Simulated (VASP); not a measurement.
# TaRu: single point with PBEsol

TaRu:

```
Ta Ru
1.0
     2.93088    0.00000    0.00000
     0.00000    2.93088    0.00000
     0.00000    0.00000    3.52456
Ta Ru
1 1
Cartesian
  1.4654 1.4654 1.7623
  0.0000 0.0000 0.0000
```

This cell differs from its parent crystal: strain -0.040 along x and y, +0.040 along z.

```json
{"Program": "VASP 6.6.1", "Task": "single point", "Functional": "PBEsol", "Potentials or basis": "VASP PAW PBE potentials, release 64 (Ta_pv, Ru_pv)", "Cutoff": "520 eV", "k mesh": "16 × 16 × 14", "Occupations": "gaussian, width 0.15 eV", "Spin": "no spin polarisation", "Dipole correction": "no", "Further INCAR settings": "ALGO = Fast; EDIFF = 1e-07; NBANDS = 20"}
```

```
Pressure : 7.1 GPa
```

Stress tensor (GPa, compression positive):
```
11.36  0.00  0.00
 0.00 11.36  0.00
 0.00  0.00 -1.45
```

Levels at points of the mesh, in eV from the Fermi level:
```tsv
k point	band 10	band 11	band 12	band 13	band 14	band 15
(0.00, 0.00, 0.00)	-2.16	-2.16	-0.66	0.10	2.28	4.98
(0.50, 0.00, 0.00)	-2.67	-1.83	-1.55	-1.02	-0.85	0.99
(0.50, 0.50, 0.00)	-4.86	1.05	2.03	2.32	2.32	4.21
(0.00, 0.00, 0.50)	-2.63	-1.30	-1.30	-0.33	-0.16	1.61
(0.50, 0.00, 0.50)	-2.88	-1.26	0.66	0.87	0.97	1.38
(0.50, 0.50, 0.50)	-3.14	-2.22	-2.22	-0.33	1.07	3.54
```

Wall time 120 s on 1 thread of Intel Xeon 6975P-C (shared host), peak memory 0.32 GiB.

Caveat: the cell differs from its parent crystal (strain -0.040 along x and y, +0.040 along z); the PAW data sets were made with another functional, which shifts forces and pressure a little; spin-orbit coupling is left out, which moves the levels of the heavy elements.
